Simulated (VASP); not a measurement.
# CuRu: energy above the lowest point against volume scale, fitted and tested on a withheld row

System: CuRu, 1 Ru and 1 Cu in the cell, space group P-6m2. It takes the structure of a Materials Project entry for FeRu (space group 187 there), with some of its atoms replaced by other elements, volume scaled by an estimate. From the study “CuRu: structure and properties in VASP”.

Method: r2SCAN; plane waves and PAW (Ru_pv, Cu); invented cell (VASP 6.6.1). Settings shared by all rows: PAW datasets (Ru_pv, Cu), PAW release PBE 64, 8×8×5 k-mesh, ENCUT 400 eV, ISMEAR 0, SIGMA 0.05 eV. Spin-orbit coupling is left out; it would split some degenerate bands. The k-sampling is coarse for a metal, so the Fermi level, pressures and the shape of the cell carry errors. With an odd electron count and no spin the cell is a metal by construction. All values are for a static lattice at zero temperature.

Results; the value marked ? is withheld:

| volume scale | energy above the lowest point (meV/atom) |
| --- | --- |
| 0.94 | 42.49 |
| 0.96 | 18.97 |
| 0.98 | 5.17 |
| 1 | 0.00 |
| 1.02 | ? |
| 1.04 | 11.03 |
| 1.06 | 26.10 |

Q: Fit the rows given and predict the energy above the lowest point at volume scale = 1.02.

**Law.** Energy against volume follows the Birch–Murnaghan form, which is a polynomial in the Eulerian strain: third order, a cubic in t = (V/1)^(−2/3) − 1. In symbols, E = c0 + c1 t + c2 t² + c3 t³, with energy above the lowest point in meV/atom.

**Fit.** Least squares on 6 rows gives c0 = -0.10806, c1 = 102.959, c2 = 21121.6 and c3 = 10388.3.

| volume scale | t | computed | fit | computed − fit |
| --- | --- | --- | --- | --- |
| 0.94 | 0.042113 | 42.49 | 42.463 | 0.027 |
| 0.96 | 0.027588 | 18.97 | 19.027 | -0.057 |
| 0.98 | 0.01356 | 5.17 | 5.197 | -0.027 |
| 1 | 0 | 0.00 | -0.108 | 0.108 |
| 1.04 | -0.025808 | 11.03 | 11.125 | -0.095 |
| 1.06 | -0.038101 | 26.10 | 26.057 | 0.043 |

The slope vanishes at t = -0.002442, so the minimum lies at V = 1 × (1 + t)^(−3/2) = 1.004.

Shape and fractional positions are held, so this modulus can lie above that of a cell free to relax.

**Prediction.** At volume scale = 1.02, t = -0.013115, so the law predicts 2.151 meV/atom. The computed value is 2.11 meV/atom, 0.041 below the prediction. The row lies between fitted rows, so this is an interpolation. The miss is smaller than the rms residual of the fit, 0.067.

Measured cost of this study's runs, whether or not they are used above (VASP, SCF, r2SCAN, CuRu, 2 atoms, k-mesh 8×8×5, cutoff 400 eV): 7 runs, 58 to 97 s each, on 1 MPI rank of AMD EPYC 7R43 (Zen 3), shared host.

[Hosts, paths, dates, database ids (printed as entryN), source tags and the programs' standing remarks are cut or masked in the printed files.]

[A measured line is paired with the nearest computed mode of its activity, which favours agreement.]

[In band tables of VASP the shares of atoms and orbitals are scaled to a sum of 1 inside the atoms' spheres.]
